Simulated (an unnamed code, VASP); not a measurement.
# BP in two plane-wave programs

One calculation is typed for both programs; each brings its own data sets. How far apart do they land? The cell is taken from a series of runs on this material, whose earlier steps may have relaxed, scaled, displaced or heated it; both programs get it as it stands.

Program: the unnamed code. Level of theory: plane waves, with VASP 6.6.1 beside it; PBEsol. Results are calculated unless marked as measured.

## 1. The structure

It takes space group F-43m (No. 216, cubic). Conventional cell: a = 4.538 Å, b = 4.538 Å, c = 4.538 Å, α = 90.00°, β = 90.00°, γ = 90.00°. B has 4 P at 1.97 Å nearest. Nearest to P lie 4 B at 1.97 Å. Farther neighbours are not listed.

Structure file:

```cif
data_structure
_symmetry_space_group_name_H-M 'F-43m'
_symmetry_Int_Tables_number 216
_cell_length_a 4.5380
_cell_length_b 4.5380
_cell_length_c 4.5380
_cell_angle_alpha 90.000
_cell_angle_beta 90.000
_cell_angle_gamma 90.000
_cell_volume 93.45
loop_
_atom_site_label
_atom_site_type_symbol
_atom_site_symmetry_multiplicity
_atom_site_Wyckoff_symbol
_atom_site_fract_x
_atom_site_fract_y
_atom_site_fract_z
_atom_site_occupancy
B1 B 4 a 0.00000 0.00000 0.00000 1
P1 P 4 d 0.25000 0.25000 0.75000 1
```

## 2. The unnamed code: dielectric response, PBEsol

The unnamed code runs on its default PAW (the set named soft_2) files.

The response to a field tests empty states and converges slowly with the mesh.

The input, input.yaml:

```yaml
crystal:
  lattice:
    - [0.0, 2.269, 2.269]
    - [2.269, 0.0, 2.269]
    - [2.269, 2.269, 0.0]
  atoms:
    - { symbol: B, position: [0.0, 0.0, 0.0] }
    - { symbol: P, position: [0.25, 0.25, 0.25] }
kpoints:
  mp_grid: { grid: [7, 7, 7] }
scf:
  occupations: { method: fixed }
hamiltonian:
  xc: pbesol
  pseudopotentials: { kind: paw }
dielectric:
  field_mesh: kpoints
```

Launch:

```console
$ dft run input.yaml --threads 4 --pin off --max-ram 8192MiB --backend cpu --events-out ev --progress --plain --runs-dir out
```

Numbers of over 12 decimals in the logs are rounded to 6 here.

What it wrote:

```text
Engine: dft, aarch64-unknown-linux-gnu
Pseudopotentials: kind: paw
Pseudopotential: B, paw, valence charge 3, recommended cutoff 420 eV (normal), B.paw
Pseudopotential: P, paw, valence charge 5, recommended cutoff 420 eV (normal), P.paw
Functional definition: PBEsol
  exchange = pbesol_x
  correlation = pbesol_c
Crystal: 2 atoms, lattice volume = 23.363 Å³
Basis set: ecut = 420 eV, 459 PW (Γ), exchange–correlation on 48×48×48 points (8 copies of the dense FFT grid, shifted against one another)
Bands: 8, of which v1, the nominal top of the filled ones, is band 4 counted from 1 (3 counted from 0)
Symmetry: 24 space group operations
k-points: 64 of 343 (irreducible under 4 space group operations, time reversal used)
Non-local potential: B, projectors of the file, l = 0: 2, l = 1: 2, l = 2: 1
Non-local potential: P, projectors of the file, l = 0: 2, l = 1: 2, l = 2: 2
PAW form: soft (Blöchl's): semilocal exchange-correlation on the pseudo side does not see the compensation charge
PAW frozen core: B, regenerated for the run's functional, and the local potential with it (the file was generated under x = pbe(κ = 0.804, μ = 0.219515), c = pbe(β = 0.066725))
PAW frozen core: P, regenerated for the run's functional, and the local potential with it (the file was generated under x = pbe(κ = 0.804, μ = 0.219515), c = pbe(β = 0.066725))
PAW one-centre angular grid: B, 110 points (default); XC on 64 Gauss nodes
PAW one-centre angular grid: P, 110 points (default); XC on 64 Gauss nodes
Initial density: superposition of atomic densities (neutral atoms: chi_scale 0, normalization atom), corrected by the library's trained network
Initial wavefunctions: pseudopotential atomic-orbital guess
Functional: x = pbesol(κ = 0.804, μ = 0.123457), c = pbesol(β = 0.046)
SCF iter   1: F=—  HF=-893.582653 eV  |F-HF|=—  |Δ(HF+E_count)|=         —  Δρ=4.37e-3  dr2=5.51e-3  ethr=1.77e-3  ⟨swp⟩=5.0  Hψ=3759  notcnv=0  defer=115
preconditioner: auto → none  [insulator: Δε(μ)=1.098 eV  Ē_g=12.738 eV  n_scr=0 (ndim 8)  ℏωp=21.7 eV  f_vac=0.000  ε∞_Penn≈3.9]
SCF iter   2: F=—  HF=-893.581386 eV  |F-HF|=—  |Δ(HF+E_count)|=   1.27e-3  Δρ=1.55e-3  dr2=6.10e-4  ethr=6.89e-5  ⟨swp⟩=2.5  Hψ=1269  notcnv=0  defer=119
SCF iter   3: F=—  HF=-893.581247 eV  |F-HF|=—  |Δ(HF+E_count)|=   1.40e-4  Δρ=5.11e-4  dr2=5.45e-5  ethr=7.63e-6  ⟨swp⟩=3.0  Hψ=908  notcnv=0  defer=119
SCF iter   4: F=—  HF=-893.581247 eV  |F-HF|=—  |Δ(HF+E_count)|=   8.37e-7  Δρ=1.21e-4  dr2=1.78e-6  ethr=6.81e-7  ⟨swp⟩=2.0  Hψ=768  notcnv=0  defer=107
SCF iter   5: F=—  HF=-893.581248 eV  |F-HF|=—  |Δ(HF+E_count)|=   1.07e-6  Δρ=2.98e-5  dr2=2.64e-7  ethr=2.23e-8  ⟨swp⟩=2.5  Hψ=765  notcnv=0  defer=103
SCF iter   6: F=—  HF=-893.581249 eV  |F-HF|=—  |Δ(HF+E_count)|=   5.80e-7  Δρ=9.38e-6  dr2=2.46e-8  ethr=3.30e-9  ⟨swp⟩=2.0  Hψ=697  notcnv=0  defer=102
SCF iter   7: F=-893.581249 eV  HF=-893.581249 eV  |F-HF|=2.38e-11  |Δ(HF+E_count)|=   7.51e-9  Δρ=3.46e-7  dr2=3.19e-11  ethr=1.25e-12  ⟨swp⟩=5.8  Hψ=3207  notcnv=0
SCF 1 converged in 7 iterations: F = -893.581249 eV  dr2 = 3.19e-11
  greatest PAW one-centre occupation: 0.771 electrons in one spin orbital (limit 2), on the P atom at site 1 (counted from 0), in its partial waves of l = 0
NSCF: frozen V_eff on 23 k-points
DFPT response loops at Γ: preconditioner auto → none (the input reference at scf.mixing.eps_inf says where Resta's filter doesn't serve); β = 0.50; Broyden in place of MSR1
WARN: field response: the 7×7×7 k-mesh looks too coarse for the field response at k = (0.0000, 0.0000, 0.0000), direct gap 3.361 eV: take ε∞, Z* and everything formed from them as unconverged in the mesh. The response there varies over an interband length of 2.03 Å as this mesh's differences read it, which a coarse mesh reads short; the mesh's real-space period, 22.5 Å, is under 14 times that, 28.4 Å: field_mesh: auto, beside no phonons.dynamical_quadrupoles, solves it inside a basis that this mesh spans and, under method: fd, where it gets none, on a denser mesh; else type a denser kpoints.mp_grid, and compare
SCF converged after 7 iterations
Free energy (F): -893.581249 eV
Harris-Foulkes:  -893.581249 eV  (|F-HF|=2.38e-11)
Internal energy: -893.581249 eV  (E = F + TS)
E sigma→0 (E₀):  -893.581249 eV
Fermi energy:    9.226227 eV
--- Per-component energies (eV) ---
  E_band       = 21.704263
  E_kinetic    = 121.420988
  E_local      = -67.714330  (includes V_loc(G=0)·N_el)
  E_nonlocal   = 45.198222
  E_hartree    = 16.749134
  E_xc         = -94.186576
  E_vxc        = -100.354154  (∫ρ·V_xc dr)
  E_paw        = -629.617977  (= ΣΔE_a)
  E_vpaw       = -10.344736  (= ΣTr[D̂ρ^β])
  E_aug_tail   = 0.000000  (compensation charges beyond the density's cutoff)
  E_ewald      = -285.491518
  E_core_change = 0.060807  (= ΣΔE_core)
  E_smearing   = -0.000000  (= −TS)
  E_closure    = -0.000000  (closes the sum)
  Σ components = -893.581249   (vs F -893.581249, Δ=0.00e0)
--- Band table (eV; the first three rows and the last of 64) ---
  k-point 0: bands = ["-6.2609", "9.2262", "9.2262", "9.2262", "12.5873", "12.5873", "12.5873", "16.5660"]
  k-point 1: bands = ["-5.8935", "6.9440", "8.6943", "8.6943", "13.1575", "13.3163", "13.3163", "17.5534"]
  k-point 2: bands = ["-4.8251", "3.5192", "7.9388", "7.9388", "13.1266", "14.0174", "14.0174", "19.0067"]
  k-point 63: bands = ["-2.6888", "2.0436", "3.3254", "6.7758", "12.4466", "16.4255", "17.5488", "18.4209"]
--- Dielectric response (ions clamped): 1 representative field direction + reference, on 64 of 343 k-points (Σ response iterations 7) ---
  k mesh reduced under 4 symmetry operations, with k and −k counted as one. Each operation leaves every solved perturbation unchanged. A smaller set is not considered because the run solves the response to a homogeneous field
  ε∞ (high-frequency dielectric tensor):
        9.010834     0.000000    -0.000000
       -0.000000     9.010834     0.000000
        0.000000     0.000000     9.010834
  Born effective charges Z* (e; rows j = field, columns β = displacement):
    site 0:
        -0.52595   -0.00000    0.00000
        -0.00000   -0.52595   -0.00000
        -0.00000   -0.00000   -0.52595
    site 1:
         0.52595    0.00000   -0.00000
         0.00000    0.52595    0.00000
         0.00000    0.00000    0.52595
  Z* charge neutrality: 1.085e-5 e pre-enforcement
  k-mesh period / interband length: 22.5 Å / 2.03 Å = 11.09 at k = (0.0000, 0.0000, 0.0000), direct gap 3.361 eV — UNDER 14: by this measure the k-mesh is too coarse for the response
```

It took 1.3 s on 4 threads of Arm Neoverse V2, shared host; peak memory 0.29 GiB.

In the SCF lines HF is the Harris–Foulkes energy and dr2 the Hartree energy of the density residual, in eV; the loop may stop once dr2 is under the threshold and the program's other checks hold. Hψ counts applications of the Hamiltonian.

[end of part 1 of 2]

[Lines on the potential files, build, host, timing and source positions are cut from VASP's logs without a mark.]

[Logs are printed without paths, hosts, clocks, repeated set-up lines and the standing remarks that a program may print on its own settings, such as how far it seeks lower states.]

[Hosts, paths, dates, database ids (printed as entryN), source tags and the programs' standing remarks are cut or masked in the printed files.]

[VASP runs that did not converge can be left out without a line of their own.]
